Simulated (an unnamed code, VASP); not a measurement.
# ZrP2 (Pnma) in two plane-wave programs

One calculation is typed for both programs; each brings its own data sets. How far apart do they land? The cell is taken from a series of runs on this material, whose earlier steps may have relaxed, scaled, displaced or heated it; both programs get it as it stands.

Calculated with the unnamed code; plane waves, with VASP 6.6.1 beside it; r2SCAN.

### 1. Starting point

Symmetry: Pnma, No. 62, orthorhombic system. The conventional cell has a = 6.526 Å, b = 3.526 Å, c = 8.788 Å, α = 90.00°, β = 90.00°, γ = 90.00°. Zr has 9 P at 2.71 to 2.82 Å nearest. Nearest to P lie 5 Zr at 2.71 to 2.82 Å and 2 P at 2.78 Å. Nearest to P lie 4 P at 2.35 to 2.78 Å and 4 Zr at 2.72 to 2.76 Å. Farther neighbours are not listed.

As a file:

```cif
data_structure
_symmetry_space_group_name_H-M 'P 1'
_symmetry_Int_Tables_number 1
_cell_length_a 6.5259
_cell_length_b 3.5256
_cell_length_c 8.7883
_cell_angle_alpha 90.000
_cell_angle_beta 90.000
_cell_angle_gamma 90.000
_cell_volume 202.20
loop_
_atom_site_label
_atom_site_type_symbol
_atom_site_fract_x
_atom_site_fract_y
_atom_site_fract_z
_atom_site_occupancy
Zr1 Zr 0.28115 0.25000 0.83706 1
Zr2 Zr 0.71885 0.75000 0.16294 1
Zr3 Zr 0.78115 0.25000 0.66294 1
Zr4 Zr 0.21885 0.75000 0.33706 1
P5 P 0.90408 0.25000 0.35524 1
P6 P 0.09592 0.75000 0.64476 1
P7 P 0.40408 0.25000 0.14476 1
P8 P 0.59592 0.75000 0.85524 1
P9 P 0.60701 0.75000 0.46075 1
P10 P 0.39299 0.25000 0.53925 1
P11 P 0.10701 0.75000 0.03925 1
P12 P 0.89299 0.25000 0.96075 1
```

### 2. VASP: relaxation of cell and atoms, r2SCAN

The relaxed volume is the usual yardstick between codes: in a stiff, nearly cubic crystal its relative difference is about their pressure difference at one cell divided by the bulk modulus.

Lines of VASP's logs that name or quote its potential files are left out.

File INCAR:

```
SYSTEM = ZrP2
PREC = Accurate
ENCUT = 550
EDIFF = 1E-07
NELM = 120
ISMEAR = -1
SIGMA = 0.05
LREAL = .FALSE.
ALGO = Normal
METAGGA = R2SCAN
LASPH = .TRUE.
NBANDS = 56
LORBIT = 11
LWAVE = .FALSE.
LCHARG = .FALSE.
ISIF = 3
IBRION = 2
NSW = 80
EDIFFG = -0.005
GGA_COMPAT = .FALSE.
NELMIN = 4
LMIXTAU = .TRUE.
KPAR = 2
```

File POSCAR:

```
ZrP2
1.0
    6.5259110000      0.0000000000      0.0000000000
    0.0000000000      3.5256220000      0.0000000000
    0.0000000000      0.0000000000      8.7882800000
Zr P
4 8
Direct
    0.2811521640      0.2499998582      0.8370552600
    0.7188478360      0.7499998582      0.1629447400
    0.7811520874      0.2499998582      0.6629447400
    0.2188477593      0.7499998582      0.3370552600
    0.9040797522      0.2499998582      0.3552448261
    0.0959202478      0.7499998582      0.6447551739
    0.4040798289      0.2499998582      0.1447551739
    0.5959201711      0.7499998582      0.8552448261
    0.6070078185      0.7499998582      0.4607509092
    0.3929921815      0.2499998582      0.5392490908
    0.1070078951      0.7499998582      0.0392490908
    0.8929921049      0.2499998582      0.9607507954
```

File KPOINTS:

```
Automatic mesh
0
Gamma
6 11 5
0 0 0
```

The projector-augmented-wave data sets are Zr_sv and P (PBE family, release 64).

The run is started by

```
$ mpirun -np 2 vasp_std
```

Numbers of over 12 decimals in the logs are rounded to 6 here.

Output:

```text
[banner, memory and clock lines left out]
running    2 mpi-ranks, on    1 nodes
 distrk:  each k-point on    1 cores,    2 groups
 distr:  one band on    1 cores,    1 groups

 POSCAR found type information on POSCAR ZrP
 POSCAR found :  2 types and      12 ions
|                                                                             |
|               ----> ADVICE to this user running VASP <----                  |
|                                                                             |
|     You enforced a specific xc type in the INCAR file but a different       |
|     [... a line on the potential file left out ...]
|     I HOPE YOU KNOW WHAT YOU ARE DOING!                                     |
|                                                                             |

 LDA part: xc-table for (None), standard interpolation
 POSCAR, INCAR and KPOINTS ok, starting setup
 FFT: planning ... GRIDC
 FFT: planning ... GRID_SOFT
 FFT: planning ... GRID
 WAVECAR not read
 entering main loop
       N       E                     dE             d eps       ncg     rms          rms(c)
DAV:   1     0.611884382411E+03    0.61188E+03   -0.45810E+04  8064   0.160E+03
DAV:   2    -0.134744224956E+03   -0.74663E+03   -0.72529E+03  9328   0.404E+02
DAV:   3    -0.202554094318E+03   -0.67810E+02   -0.66881E+02 12192   0.952E+01
DAV:   4    -0.209526625548E+03   -0.69725E+01   -0.69316E+01 13072   0.251E+01
DAV:   5    -0.209897826259E+03   -0.37120E+00   -0.37100E+00 11304   0.555E+00    0.368E+01
DAV:   6    -0.188298110877E+03    0.21600E+02   -0.24348E+01 11928   0.206E+01    0.142E+01
DAV:   7    -0.173905210033E+03    0.14393E+02   -0.60375E+00  9872   0.105E+01    0.435E+00
DAV:   8    -0.178005687011E+03   -0.41005E+01   -0.62387E+00 11384   0.103E+01    0.315E+00
DAV:   9    -0.174996290673E+03    0.30094E+01   -0.94659E-01 10056   0.627E+00    0.166E+00
DAV:  10    -0.175663226657E+03   -0.66694E+00   -0.19771E+00 10032   0.630E+00    0.650E-01
DAV:  11    -0.175757151213E+03   -0.93925E-01   -0.15346E-01 10432   0.180E+00    0.518E-01
DAV:  12    -0.175776616611E+03   -0.19465E-01   -0.27105E-02 10888   0.612E-01    0.278E-01
DAV:  13    -0.175824873020E+03   -0.48256E-01   -0.63334E-02  9176   0.111E+00    0.132E-01
DAV:  14    -0.175816428931E+03    0.84441E-02   -0.12791E-02  9744   0.586E-01    0.158E-01
[...]
DAV:  19    -0.175826157227E+03   -0.11695E-04   -0.13448E-05 10136   0.156E-02    0.141E-02
DAV:  20    -0.175826180969E+03   -0.23742E-04   -0.17625E-05 10528   0.172E-02    0.534E-03
DAV:  21    -0.175826184798E+03   -0.38294E-05   -0.50818E-06 11096   0.872E-03    0.174E-03
DAV:  22    -0.175826184153E+03    0.64468E-06   -0.47363E-07  8128   0.329E-03    0.199E-03
DAV:  23    -0.175826184336E+03   -0.18308E-06   -0.44563E-08  5648   0.939E-04    0.167E-03
DAV:  24    -0.175826184800E+03   -0.46354E-06   -0.23192E-07  6360   0.250E-03    0.537E-04
DAV:  25    -0.175826184926E+03   -0.12639E-06   -0.85199E-08  5416   0.137E-03    0.328E-04
DAV:  26    -0.175826184948E+03   -0.21253E-07   -0.23535E-08  5280   0.714E-04
   1 F= -.17582618E+03 E0= -.17581996E+03  d E =-.175826E+03
[... from here on, the cycles between the ionic steps are left out ...]
   2 F= -.17582664E+03 E0= -.17582033E+03  d E =-.456047E-03
   3 F= -.17582664E+03 E0= -.17582033E+03  d E =-.456148E-03
   4 F= -.17582702E+03 E0= -.17582065E+03  d E =-.376283E-03
   5 F= -.17582709E+03 E0= -.17582068E+03  d E =-.452376E-03
   6 F= -.17582723E+03 E0= -.17582082E+03  d E =-.137542E-03
   7 F= -.17582725E+03 E0= -.17582084E+03  d E =-.152012E-03
   8 F= -.17582730E+03 E0= -.17582092E+03  d E =-.565913E-04
   9 F= -.17582733E+03 E0= -.17582099E+03  d E =-.883636E-04
 curvature:  -1.89 expect dE=-0.531E-04 dE for cont linesearch -0.124E-07
 trial: gam= 0.45931 g(F)=  0.797E-05 g(S)=  0.201E-04 ort =-0.767E-06 (trialstep = 0.142E+01)
 search vector abs. value=  0.462E-04
 bond charge predicted
       N       E                     dE             d eps       ncg     rms          rms(c)
DAV:   1    -0.175827272376E+03    0.61534E-04   -0.13896E-02  8088   0.610E-01    0.407E-02
DAV:   2    -0.175827343828E+03   -0.71452E-04   -0.56844E-04  9800   0.114E-01    0.211E-02
DAV:   3    -0.175827348858E+03   -0.50299E-05   -0.49644E-05 10072   0.358E-02    0.834E-03
DAV:   4    -0.175827348214E+03    0.64394E-06   -0.20021E-05  9488   0.234E-02    0.423E-03
DAV:   5    -0.175827351173E+03   -0.29592E-05   -0.10132E-05  9048   0.177E-02    0.268E-03
DAV:   6    -0.175827352127E+03   -0.95343E-06   -0.13738E-06  9344   0.636E-03    0.122E-03
DAV:   7    -0.175827352606E+03   -0.47901E-06   -0.42778E-07  9008   0.349E-03    0.507E-04
DAV:   8    -0.175827352731E+03   -0.12552E-06   -0.87845E-08  5352   0.168E-03    0.202E-04
DAV:   9    -0.175827352752E+03   -0.20503E-07   -0.23843E-08  5064   0.870E-04
  10 F= -.17582735E+03 E0= -.17582100E+03  d E =-.189045E-04
 trial-energy change:   -0.000019  1 .order   -0.000018   -0.000039    0.000003
 step:   1.3314(harm=  1.3242)  dis= 0.00066  next Energy=  -175.827353 (dE=-0.190E-04)
 reached required accuracy - stopping structural energy minimisation
```

Hardware: 2 MPI ranks of Intel Xeon 6975P-C (Granite Rapids), shared host.

From OUTCAR (step 2):

```text
ion  position               nearest neighbor table
   1  0.281  0.250  0.837-   8 2.71   8 2.71  10 2.72   6 2.72   6 2.72  11 2.75  11 2.75  12 2.76
                             7 2.82   3 3.60   3 3.60
   2  0.719  0.750  0.163-   7 2.71   7 2.71   9 2.72   5 2.72   5 2.72  12 2.75  12 2.75  11 2.76
                             8 2.82   4 3.60   4 3.60
   3  0.781  0.250  0.663-   6 2.71   6 2.71  12 2.72   8 2.72   8 2.72   9 2.75   9 2.75  10 2.76
                             5 2.82   1 3.60   1 3.60
   4  0.219  0.750  0.337-   5 2.71   5 2.71  11 2.72   7 2.72   7 2.72  10 2.75  10 2.75   9 2.76
                             6 2.82   2 3.60   2 3.60
   5  0.904  0.250  0.355-   4 2.71   4 2.71   2 2.72   2 2.72   9 2.78   9 2.78   3 2.82
   6  0.096  0.750  0.645-   3 2.71   3 2.71   1 2.72   1 2.72  10 2.78  10 2.78   4 2.82
   7  0.404  0.250  0.145-   2 2.71   2 2.71   4 2.72   4 2.72  11 2.78  11 2.78   1 2.82
   8  0.596  0.750  0.855-   1 2.71   1 2.71   3 2.72   3 2.72  12 2.78  12 2.78   2 2.82
   9  0.607  0.750  0.461-  10 2.35  10 2.35   2 2.72   3 2.75   3 2.75   4 2.76   5 2.78   5 2.78

  LATTYP: Found a simple orthorhombic cell.
 ALAT       =     3.5256220000
 B/A-ratio  =     1.8509956541
 C/A-ratio  =     2.4926892333

 Subroutine GETGRP returns: Found  8 space group operations
 (whereof  2 operations were pure point group operations)

The static configuration has the point symmetry S_2 .
 The point group associated with its full space group is D_2h.

 Found     72 irreducible k-points:

   k-points           NKPTS =     72   k-points in BZ     NKDIM =     72   number of bands    NBANDS=     56

   dimension x,y,z NGX =    50 NGY =   28 NGZ =   70
   dimension x,y,z NGXF=   100 NGYF=   56 NGZF=  140

   ENCUT  =  550.0 eV  40.42 Ry    6.36 a.u.  12.48  6.74 16.81*2*pi/ulx,y,z

   NELECT =      88.0000    total number of electrons

 k-points in reciprocal lattice and weights: Automatic mesh
   0.00000000  0.00000000  0.00000000       0.003
   0.16666667  0.00000000  0.00000000       0.006
   0.33333333  0.00000000  0.00000000       0.006
   0.50000000  0.00000000  0.00000000       0.003
   0.00000000  0.09090909  0.00000000       0.006
   0.16666667  0.09090909  0.00000000       0.012
   0.33333333  0.09090909  0.00000000       0.012
   0.50000000  0.09090909  0.00000000       0.006
   0.00000000  0.18181818  0.00000000       0.006
[...]
0.33333333  0.45454545  0.40000000       0.024
   0.50000000  0.45454545  0.40000000       0.012

 average (electrostatic) potential at core
       1 -79.6032       2 -79.6031       3 -79.6032       4 -79.6031       5 -81.4954
       6 -81.4954       7 -81.4954       8 -81.4954       9 -82.5793      10 -82.5793
      11 -82.5793      12 -82.5793

 E-fermi :   9.9029

 k-point     1 :       0.0000    0.0000    0.0000
  band No.  band energies     occupation
    ...
     41       7.8900      2.00000
     42       8.7060      2.00000
     43       8.9016      2.00000
     44       9.6741      1.97964
     45       9.8064      1.74668
     46      10.7037      0.00000
     47      10.8345      0.00000
     48      10.8812      0.00000
     49      10.9785      0.00000
     50      11.1455      0.00000
    ...

 k-point     2 :       0.1667    0.0000    0.0000
  band No.  band energies     occupation
    ...
     40       7.9745      2.00000
     41       8.3790      2.00000
     42       8.7726      2.00000
     43       8.8443      2.00000
     44       9.7311      1.93768
     45      10.3237      0.00044
     46      10.5415      0.00001
     47      10.7856      0.00000
     48      10.8631      0.00000
     49      11.0086      0.00000
    ...

 k-point     3 :       0.3333    0.0000    0.0000
  band No.  band energies     occupation
    ...
     39       8.2215      2.00000
     40       8.4367      2.00000
     41       8.7205      2.00000
     42       8.9428      2.00000
     43       9.0836      2.00000
     44      10.1581      0.01208
     45      10.2006      0.00518
     46      10.4963      0.00001
     47      10.5614      0.00000
     48      10.8905      0.00000
    ...

  Total        0.0083086      0.0219211      0.0230001      0.0000000      0.0000000      0.0000000
  in kB        0.0659204      0.1739231      0.1824837      0.0000000      0.0000000      0.0000000
  external PRESSURE =       0.1407758 kB  Pullay stress =       0.0000000 kB

  energy-cutoff  :      550.00
  volume of cell :      201.94
      direct lattice vectors                 reciprocal lattice vectors
     6.516619687 -0.000000000  0.000000000     0.153453792  0.000000000  0.000000000
    -0.000000000  3.525356790  0.000000000     0.000000000  0.283659232  0.000000000
     0.000000000  0.000000000  8.790038613     0.000000000  0.000000000  0.113765143

 POSITION                                       TOTAL-FORCE (eV/Angst)
 -----------------------------------------------------------------------------------
      1.83477      0.88134      7.36291         0.000792      0.000000     -0.000198
      4.68185      2.64402      1.42713        -0.000792      0.000000      0.000198
      5.09308      0.88134      5.82215         0.000792      0.000000      0.000198
      1.42354      2.64402      2.96789        -0.000792      0.000000     -0.000198
      5.88429      0.88134      3.11668         0.000515      0.000000     -0.000386
      0.63233      2.64402      5.67336        -0.000515      0.000000      0.000386
      2.62598      0.88134      1.27834         0.000515      0.000000      0.000386
      3.89064      2.64402      7.51170        -0.000515      0.000000     -0.000386
      3.95847      2.64402      4.04907         0.001075      0.000000      0.001023
      2.55815      0.88134      4.74096        -0.001075      0.000000     -0.001023
      0.70016      2.64402      0.34594         0.001075      0.000000     -0.001023
      5.81646      0.88134      8.44409        -0.001075      0.000000      0.001023
 -----------------------------------------------------------------------------------
    total drift:                                0.000402      0.000297      0.000646

  FREE ENERGIE OF THE ION-ELECTRON SYSTEM (eV)
  ---------------------------------------------------
  free  energy   TOTEN  =      -175.8273527516 eV

  energy  without entropy=     -175.8146553358  energy(sigma->0) =     -175.82100404

 reached required accuracy - stopping structural energy minimisation

 total charge
# of ion       s       p       d       tot
------------------------------------------
    1        2.148   5.999   1.602   9.749
    2        2.148   5.999   1.602   9.749
    3        2.148   5.999   1.602   9.749
    4        2.148   5.999   1.602   9.749
    5        1.028   1.505   0.000   2.533
    6        1.028   1.505   0.000   2.533
    7        1.028   1.505   0.000   2.533
    8        1.028   1.505   0.000   2.533
    9        1.058   1.420   0.000   2.478
   10        1.058   1.420   0.000   2.478
   11        1.058   1.420   0.000   2.478
   12        1.058   1.420   0.000   2.478
--------------------------------------------------
tot         16.940  35.693   6.410  59.043

[... 3 further parts left out ...]
```

CONTCAR:

```
ZrP2
   1.00000000000000
     6.5166196869399213   -0.0000000000000000    0.0000000000000000
    -0.0000000000000000    3.5253567896277214    0.0000000000000000
     0.0000000000000000    0.0000000000000000    8.7900386130507240
  Zr              P
     4     8
Direct
     0.2815518504534218    0.2499998581999989    0.8376419531636516
     0.7184481495465781    0.7499998581999989    0.1623580468363484
     0.7815517738534262    0.2499998581999989    0.6623580468363484
     0.2184480728465736    0.7499998581999989    0.3376419531636516
     0.9029671326552438    0.2499998581999989    0.3545693162135340
     0.0970328673447563    0.7499998581999989    0.6454306837864661
     0.4029672093552483    0.2499998581999989    0.1454306837864659
     0.5970327906447517    0.7499998581999989    0.8545693162135339
     0.6074417164856759    0.7499998581999989    0.4606435632321430
     0.3925582835143241    0.2499998581999989    0.5393564367678569
     0.1074417930856717    0.7499998581999989    0.0393564367678570
     0.8925582069143284    0.2499998581999989    0.9606434494321443
```

[end of part 1 of 2]

[Lines on the potential files, build, host, timing and source positions are cut from VASP's logs without a mark.]

[Logs are printed without paths, hosts, clocks, repeated set-up lines and the standing remarks that a program may print on its own settings, such as how far it seeks lower states.]

[Hosts, paths, dates, database ids (printed as entryN), source tags and the programs' standing remarks are cut or masked in the printed files.]

[VASP runs that did not converge can be left out without a line of their own.]
